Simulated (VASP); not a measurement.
# Zn2Se: phonons from a supercell, part 3 of 3

How does the lattice of Zn2Se vibrate? The cell is invented: it takes the structure of a Materials Project entry for Cu2Se (space group 225 there), with some of its atoms replaced by other elements, volume scaled by an estimate. It may not be a known or stable phase.

VASP 6.6.1; PBE; plane waves and PAW (Se, Zn); invented cell.

So far. Step 2 (Relax the host): The run ended after 4 ionic steps, 0.119 eV below its first step, once forces and stress met EDIFFG = -0.02. Step 3 (Tight relaxation): The run ended after 4 ionic steps, 0.001 eV below its first step, once forces and stress met EDIFFG = -0.002.

## 4. Force constants in the supercell (continued)

From OUTCAR (step 4):

```text
  LATTYP: Found a face centered cubic cell.
 ALAT       =    12.8497684680

The static configuration has the point symmetry O_h .

 Found      8 irreducible k-points:

   k-points           NKPTS =      8   k-points in BZ     NKDIM =      8   number of bands    NBANDS=    148

   dimension x,y,z NGX =    56 NGY =   56 NGZ =   56
   dimension x,y,z NGXF=   112 NGYF=  112 NGZF=  112

   ENCUT  =  350.0 eV  25.72 Ry    5.07 a.u.  13.86 13.86 13.86*2*pi/ulx,y,z

   NELECT =     240.0000    total number of electrons

 E-fermi :   2.6184

 k-point     1 :       0.0000    0.0000    0.0000
  band No.  band energies     occupation
    ...
    119       0.9487      2.00000
    120       0.9488      2.00000
    121       2.5117      1.77567
    122       2.5150      1.75823
    123       2.5183      1.74040
    124       4.3166     -0.00000
    125       4.3169     -0.00000
    126       4.3174     -0.00000
    127       4.4304     -0.00000
    128       5.0714     -0.00000
    ...

 k-point     2 :       0.2500    0.0000    0.0000
  band No.  band energies     occupation
    ...
    116       1.2152      2.00000
    117       1.2167      2.00000
    118       1.4255      2.00000
    119       1.4276      2.00000
    120       1.4278      2.00000
    121       2.9482     -0.04161
    122       2.9523     -0.03977
    123       2.9538     -0.03911
    124       3.2662     -0.00005
    125       4.3099     -0.00000
    ...

  energy-cutoff  :      350.00
  volume of cell :      530.43
      direct lattice vectors                 reciprocal lattice vectors
     0.000000000  6.424884234  6.424884234    -0.077822414  0.077822414  0.077822414
     6.424884234  0.000000000  6.424884234     0.077822414 -0.077822414  0.077822414
     6.424884234  6.424884234  0.000000000     0.077822414  0.077822414 -0.077822414

 POSITION                                       TOTAL-FORCE (eV/Angst)
 -----------------------------------------------------------------------------------
      0.00000      0.00000      0.00000        -0.000010     -0.000188     -0.000188
      3.21244      3.21244      0.00000        -0.000013     -0.000176      0.000176
      3.21244      0.00000      3.21244        -0.000013      0.000176     -0.000176
      6.42488      3.21244      3.21244        -0.004147      0.004865      0.004865
      0.00000      3.21244      3.21244        -0.000010      0.000188      0.000188
      3.21244      6.42488      3.21244        -0.004170      0.005092     -0.005092
      3.21244      3.21244      6.42488        -0.004170     -0.005092      0.005092
      6.42488      6.42488      6.42488        -0.004147     -0.004865     -0.004865
      4.80366      4.81866      4.81866         0.021635     -0.000000      0.000000
      8.03111      8.03111      4.81866        -0.000683     -0.001427      0.000002
      8.03111      4.81866      8.03111        -0.000683      0.000002     -0.001427
     11.24355      8.03111      8.03111        -0.001481     -0.000000      0.000000
      4.81866      8.03111      8.03111        -0.001492     -0.000000      0.000000
      8.03111     11.24355      8.03111        -0.000683     -0.000002      0.001427
      8.03111      8.03111     11.24355        -0.000683      0.001427     -0.000002
     11.24355     11.24355     11.24355        -0.000906     -0.000000      0.000000
      1.60622      1.60622      1.60622         0.000771     -0.000000      0.000000
      4.81866      4.81866      1.60622         0.001216     -0.001535      0.000003
      4.81866      1.60622      4.81866         0.001216      0.000003     -0.001535
      8.03111      4.81866      4.81866        -0.003314     -0.000000      0.000000
      1.60622      4.81866      4.81866        -0.003526     -0.000000     -0.000000
      4.81866      8.03111      4.81866         0.001216     -0.000003      0.001535
      4.81866      4.81866      8.03111         0.001216      0.001535     -0.000003
      8.03111      8.03111      8.03111         0.002865     -0.000000      0.000000
 -----------------------------------------------------------------------------------
    total drift:                                0.000843      0.000001      0.000001

  FREE ENERGIE OF THE ION-ELECTRON SYSTEM (eV)
  ---------------------------------------------------
  free  energy   TOTEN  =       -43.6352498083 eV

  energy  without entropy=      -43.6296926073  energy(sigma->0) =      -43.63339741

 Eigenvectors and eigenvalues of the dynamical matrix
 ----------------------------------------------------

   1 f  =    3.799286 THz    23.871616 2PiTHz  126.730529 cm-1    15.712576 meV
             X         Y         Z           dx          dy          dz
      0.000000  0.000000  0.000000     0.067363   -0.039648   -0.113316
      3.212442  3.212442  0.000000    -0.169336    0.201446    0.113316
      3.212442  0.000000  3.212442     0.169336    0.039648   -0.158280
      6.424884  3.212442  3.212442    -0.067363   -0.201446    0.158280
      0.000000  3.212442  3.212442    -0.067363   -0.201446    0.158280
      3.212442  6.424884  3.212442     0.169336    0.039648   -0.158280
      3.212442  3.212442  6.424884    -0.169336    0.201446    0.113316
      6.424884  6.424884  6.424884     0.067363   -0.039648   -0.113316
      4.818663  4.818663  4.818663     0.042655    0.022147    0.001708
[...]
8.031105  8.031105  4.818663    -0.080656    0.152693    0.000075
      8.031105  4.818663  8.031105     0.080656   -0.129026    0.143673
     11.243547  8.031105  8.031105    -0.035505   -0.152693   -0.143673
      4.818663  8.031105  8.031105    -0.035505   -0.152693   -0.143673
      8.031105 11.243547  8.031105     0.080656   -0.129026    0.143673
      8.031105  8.031105 11.243547    -0.080656    0.152693    0.000075
     11.243547 11.243547 11.243547     0.035505    0.129026   -0.000075
      1.606221  1.606221  1.606221     0.035505    0.129026   -0.000075
      4.818663  4.818663  1.606221    -0.080656    0.152693    0.000075
      4.818663  1.606221  4.818663     0.080656   -0.129026    0.143673
      8.031105  4.818663  4.818663    -0.035505   -0.152693   -0.143673
      1.606221  4.818663  4.818663    -0.035505   -0.152693   -0.143673
      4.818663  8.031105  4.818663     0.080656   -0.129026    0.143673
      4.818663  4.818663  8.031105    -0.080656    0.152693    0.000075
      8.031105  8.031105  8.031105     0.035505    0.129026   -0.000075

   3 f  =    3.799286 THz    23.871616 2PiTHz  126.730529 cm-1    15.712576 meV
             X         Y         Z           dx          dy          dz
      0.000000  0.000000  0.000000     0.070035    0.163384   -0.099418
      3.212442  3.212442  0.000000     0.218774    0.015853    0.099418
      3.212442  0.000000  3.212442    -0.218774   -0.163384   -0.153824
      6.424884  3.212442  3.212442    -0.070035   -0.015853    0.153824
      0.000000  3.212442  3.212442    -0.070035   -0.015853    0.153824
      3.212442  6.424884  3.212442    -0.218774   -0.163384   -0.153824
      3.212442  3.212442  6.424884     0.218774    0.015853    0.099418
      6.424884  6.424884  6.424884     0.070035    0.163384   -0.099418
      4.818663  4.818663  4.818663     0.028750   -0.133333    0.000470
      8.031105  8.031105  4.818663    -0.168010   -0.091061   -0.000470
      8.031105  4.818663  8.031105     0.168010    0.133333    0.115095
     11.243547  8.031105  8.031105    -0.028750    0.091061   -0.115095
      4.818663  8.031105  8.031105    -0.028750    0.091061   -0.115095
      8.031105 11.243547  8.031105     0.168010    0.133333    0.115095
      8.031105  8.031105 11.243547    -0.168010   -0.091061   -0.000470
     11.243547 11.243547 11.243547     0.028750   -0.133333    0.000470
      1.606221  1.606221  1.606221     0.028750   -0.133333    0.000470
      4.818663  4.818663  1.606221    -0.168010   -0.091061   -0.000470
      4.818663  1.606221  4.818663     0.168010    0.133333    0.115095
      8.031105  4.818663  4.818663    -0.028750    0.091061   -0.115095
      1.606221  4.818663  4.818663    -0.028750    0.091061   -0.115095
      4.818663  8.031105  4.818663     0.168010    0.133333    0.115095
      4.818663  4.818663  8.031105    -0.168010   -0.091061   -0.000470
      8.031105  8.031105  8.031105     0.028750   -0.133333    0.000470

   4 f  =    3.799286 THz    23.871616 2PiTHz  126.730529 cm-1    15.712576 meV
             X         Y         Z           dx          dy          dz
      0.000000  0.000000  0.000000    -0.018208    0.196932    0.166211
      3.212442  3.212442  0.000000    -0.016508    0.195263   -0.166211
      3.212442  0.000000  3.212442     0.016508   -0.196932    0.090103
      6.424884  3.212442  3.212442     0.018208   -0.195263   -0.090103
      0.000000  3.212442  3.212442     0.018208   -0.195263   -0.090103
      3.212442  6.424884  3.212442     0.016508   -0.196932    0.090103
      3.212442  3.212442  6.424884    -0.016508    0.195263   -0.166211
      6.424884  6.424884  6.424884    -0.018208    0.196932    0.166211
      4.818663  4.818663  4.818663    -0.251934   -0.016080    0.000012
      8.031105  8.031105  4.818663    -0.052787    0.043053   -0.000012
      8.031105  4.818663  8.031105     0.052787    0.016080    0.001309
     11.243547  8.031105  8.031105     0.251934   -0.043053   -0.001309
      4.818663  8.031105  8.031105     0.251934   -0.043053   -0.001309
      8.031105 11.243547  8.031105     0.052787    0.016080    0.001309
      8.031105  8.031105 11.243547    -0.052787    0.043053   -0.000012
     11.243547 11.243547 11.243547    -0.251934   -0.016080    0.000012
      1.606221  1.606221  1.606221    -0.251934   -0.016080    0.000012
      4.818663  4.818663  1.606221    -0.052787    0.043053   -0.000012
      4.818663  1.606221  4.818663     0.052787    0.016080    0.001309
      8.031105  4.818663  4.818663     0.251934   -0.043053   -0.001309
      1.606221  4.818663  4.818663     0.251934   -0.043053   -0.001309
      4.818663  8.031105  4.818663     0.052787    0.016080    0.001309
      4.818663  4.818663  8.031105    -0.052787    0.043053   -0.000012
      8.031105  8.031105  8.031105    -0.251934   -0.016080    0.000012

   5 f  =    3.799286 THz    23.871616 2PiTHz  126.730529 cm-1    15.712576 meV
             X         Y         Z           dx          dy          dz
      0.000000  0.000000  0.000000    -0.026066   -0.086703    0.239395
      3.212442  3.212442  0.000000     0.031495   -0.016612   -0.239395
      3.212442  0.000000  3.212442    -0.031495    0.086703   -0.215600
      6.424884  3.212442  3.212442     0.026066    0.016612    0.215600
      0.000000  3.212442  3.212442     0.026066    0.016612    0.215600
      3.212442  6.424884  3.212442    -0.031495    0.086703   -0.215600
    [... 1824 further lines ...]
      4.818663  8.031105  4.818663    -0.000000    0.000000    0.000000
      4.818663  4.818663  8.031105    -0.000000   -0.000000   -0.000000
      8.031105  8.031105  8.031105    -0.000000   -0.000000    0.000000

 ELASTIC MODULI CONTR FROM IONIC RELAXATION (kBar)
 Direction    XX          YY          ZZ          XY          YZ          ZX
 --------------------------------------------------------------------------------
 XX           0.0000      0.0000      0.0000      0.0000      0.0000      0.0000
 YY           0.0000      0.0000      0.0000      0.0000      0.0000      0.0000
 ZZ           0.0000      0.0000      0.0000      0.0000      0.0000      0.0000
 XY           0.0000      0.0000      0.0000      0.0000      0.0000      0.0000
 YZ           0.0000      0.0000      0.0000      0.0000      0.0000      0.0000
 ZX           0.0000      0.0000      0.0000      0.0000      0.0000      0.0000
 --------------------------------------------------------------------------------

[... 1 part as in an earlier step ...]

[... 7 further parts left out ...]
```

CONTCAR:

```
Zn2Se
   1.00000000000000
     0.0000000000000000    6.4248842340000003    6.4248842340000003
     6.4248842340000003    0.0000000000000000    6.4248842340000003
     6.4248842340000003    6.4248842340000003    0.0000000000000000
  Se              Zn
     8    16
Direct
     0.0000000000000000    0.0000000000000000    0.0000000000000000
     0.0000000000000000    0.0000000000000000    0.5000000000000000
     0.0000000000000000    0.5000000000000000    0.0000000000000000
     0.0000000000000000    0.5000000000000000    0.5000000000000000
     0.5000000000000000    0.0000000000000000    0.0000000000000000
     0.5000000000000000    0.0000000000000000    0.5000000000000000
     0.5000000000000000    0.5000000000000000    0.0000000000000000
     0.5000000000000000    0.5000000000000000    0.5000000000000000
     0.3761673362082247    0.3738326637917754    0.3738326637917754
     0.3750000000000000    0.3750000000000000    0.8750000000000000
     0.3750000000000000    0.8750000000000000    0.3750000000000000
     0.3750000000000000    0.8750000000000000    0.8750000000000000
     0.8750000000000000    0.3750000000000000    0.3750000000000000
     0.8750000000000000    0.3750000000000000    0.8750000000000000
     0.8750000000000000    0.8750000000000000    0.3750000000000000
     0.8750000000000000    0.8750000000000000    0.8750000000000000
     0.1250000000000000    0.1250000000000000    0.1250000000000000
     0.1250000000000000    0.1250000000000000    0.6250000000000000
     0.1250000000000000    0.6250000000000000    0.1250000000000000
     0.1250000000000000    0.6250000000000000    0.6250000000000000
     0.6250000000000000    0.1250000000000000    0.1250000000000000
     0.6250000000000000    0.1250000000000000    0.6250000000000000
     0.6250000000000000    0.6250000000000000    0.1250000000000000
     0.6250000000000000    0.6250000000000000    0.6250000000000000
```

The last energy, forces, stress and levels in OUTCAR belong to the last displaced cell, not to the cell of POSCAR.

This step gave:

```yaml
electrons: 240
lowest_frequency: -141.0 cm⁻¹
highest_frequency: 126.7 cm⁻¹
dynamically_stable: no
```

No long-range dipole term. Phonon branches along the path, in cm⁻¹:

| point | branch 1 | branch 2 | branch 3 | branch 4 | branch 5 | branch 6 | branch 7 | branch 8 | branch 9 |
| --- | --- | --- | --- | --- | --- | --- | --- | --- | --- |
| Γ | 0 | 0 | 0 | 61 | 61 | 61 | 110 | 110 | 110 |
| 0.47 of the way | -74 | 26 | 26 | 61 | 67 | 67 | 88 | 119 | 119 |
| X | -141 | 35 | 35 | 57 | 59 | 59 | 88 | 127 | 127 |
| 0.53 of the way | -123 | -31 | 34 | 54 | 64 | 71 | 94 | 115 | 126 |
| W | -84 | -84 | 33 | 52 | 66 | 92 | 92 | 98 | 125 |
| 0.47 of the way | -103 | -57 | 31 | 53 | 66 | 82 | 97 | 104 | 124 |
| K | -111 | -32 | 22 | 56 | 63 | 77 | 96 | 112 | 121 |
| 0.47 of the way | -51 | -24 | 4 | 62 | 67 | 77 | 101 | 110 | 111 |
| Γ | 0 | 0 | 0 | 61 | 61 | 61 | 110 | 110 | 110 |
| 0.53 of the way | -39 | 7 | 7 | 65 | 65 | 72 | 100 | 112 | 112 |
| L | -70 | 22 | 22 | 62 | 62 | 89 | 94 | 115 | 115 |
| 0.47 of the way | -74 | -36 | 16 | 60 | 64 | 90 | 96 | 106 | 116 |
| U | -111 | -32 | 22 | 56 | 63 | 77 | 96 | 112 | 121 |
| 0.47 of the way | -105 | -53 | 30 | 54 | 65 | 81 | 97 | 106 | 124 |
| W | -84 | -84 | 33 | 52 | 66 | 92 | 92 | 98 | 125 |
| 0.47 of the way | -75 | -56 | 23 | 57 | 66 | 92 | 95 | 101 | 119 |
| L | -70 | 22 | 22 | 62 | 62 | 89 | 94 | 115 | 115 |
| 0.47 of the way | -74 | -36 | 16 | 60 | 64 | 90 | 96 | 106 | 116 |
| K | -111 | -32 | 22 | 56 | 63 | 77 | 96 | 112 | 121 |
| jump to U | -111 | -32 | 22 | 56 | 63 | 77 | 96 | 112 | 121 |
| 0.47 of the way | -132 | 22 | 31 | 56 | 61 | 66 | 91 | 122 | 125 |
| X | -141 | 35 | 35 | 57 | 59 | 59 | 88 | 127 | 127 |

The phonon branches as a text plot (rows in cm⁻¹):

```
    121 |   ***************                 ***********   *******
    110 |***        *   ** **********************     ********
     99 | **        ************     **************************
     88 |   ******** **  ****           ******   ************  **
     77 |           *  **    *        **      ***            **
     65 |******** ***********************************************
     54 |      **************               **********     ******
     43 |
     32 |    ***********                        *****         ***
     21 |  **           *     **        ***** **     ********* *
     10 |**        *     *      **    **     *           *
     -2 |*                *  *   *****                 *
    -13 |                       *   *      *
    -24 | *                *****     *                    *   *
    -35 |  *            *   * *       *     * **      *    * *
    -46 |           *    **  *               *  *    *      *
    -57 |   *          *   **          *
    -69 |            *                  ****     *  *******
    -80 |             *   *                 *     ***      *
    -91 |    *        *                      *   *          *
   -102 |     *      * * *                    * *            *
   -113 |           *   *                      *
   -124 |      *                                              *
   -135 |       ****                                           **
         Γ       X    W  K        Γ      L     U  W     L   K|U X
```

The phonon density of states has structure finer than the step of the table below, so its rows give means over 10 cm⁻¹, whole bins alone (the curve runs from -167 to 153 cm⁻¹). Peaks (cm⁻¹: height): 20.3: 0.0648, 65.2: 0.296, 95.7: 0.181, 114.9: 0.126.

Phonon density of states against frequency; means over each step:

| frequency (cm⁻¹) | phonon density of states (states/cm⁻¹/cell) |
| --- | --- |
| -150 | 0 |
| -140 | 9.5e-4 |
| -130 | 0.00384 |
| -120 | 0.00573 |
| -110 | 0.00746 |
| -100 | 0.00934 |
| -90 | 0.0124 |
| -80 | 0.0156 |
| -70 | 0.0235 |
| -60 | 0.0172 |
| -50 | 0.0160 |
| -40 | 0.0153 |
| -30 | 0.0144 |
| -20 | 0.0166 |
| -10 | 0.0154 |
| 0 | 0.0120 |
| 10 | 0.0177 |
| 20 | 0.0526 |
| 30 | 0.0425 |
| 40 | 9.2e-5 |
| 50 | 0.0118 |
| 60 | 0.133 |
| 70 | 0.0961 |
| 80 | 0.0339 |
| 90 | 0.0641 |
| 100 | 0.0767 |
| 110 | 0.0796 |
| 120 | 0.0902 |
| 130 | 0.00751 |
| 140 | 0 |

## 5. Results

```json
{"highest frequency": "127 cm⁻¹", "lowest frequency": "-141 cm⁻¹"}
```

The spectrum reaches 127 cm⁻¹, and its lowest point lies at -141 cm⁻¹. Imaginary modes (printed as negative) make the structure unstable in the harmonic picture at these settings. Where their wave vectors fit the supercell they are computed directly; elsewhere they may come from the interpolation. Frequencies between the wave vectors that fit the supercell are interpolated.

What the underlying runs cost (VASP, PBE, Zn2Se), all on 4 MPI ranks of AMD EPYC 9R14 (Zen 4), shared host:

| run | atoms | k-mesh | cutoff | wall time |
| --- | --- | --- | --- | --- |
| cell relaxation | 3 | 5×5×5 | 360 eV | 7.4 s |
| cell relaxation | 3 | 9×9×9 | 350 eV | 18 s |
| finite displacements | 24 | 4×4×4 | 350 eV | 10 min |

[Lines on the potential files, build, host, timing and source positions are cut from VASP's logs without a mark.]

[Logs are printed without paths, hosts, clocks, repeated set-up lines and the standing remarks that a program may print on its own settings, such as how far it seeks lower states.]

[Hosts, paths, dates, database ids (printed as entryN), source tags and the programs' standing remarks are cut or masked in the printed files.]

[Runs that stopped without an error message from VASP are left out.]
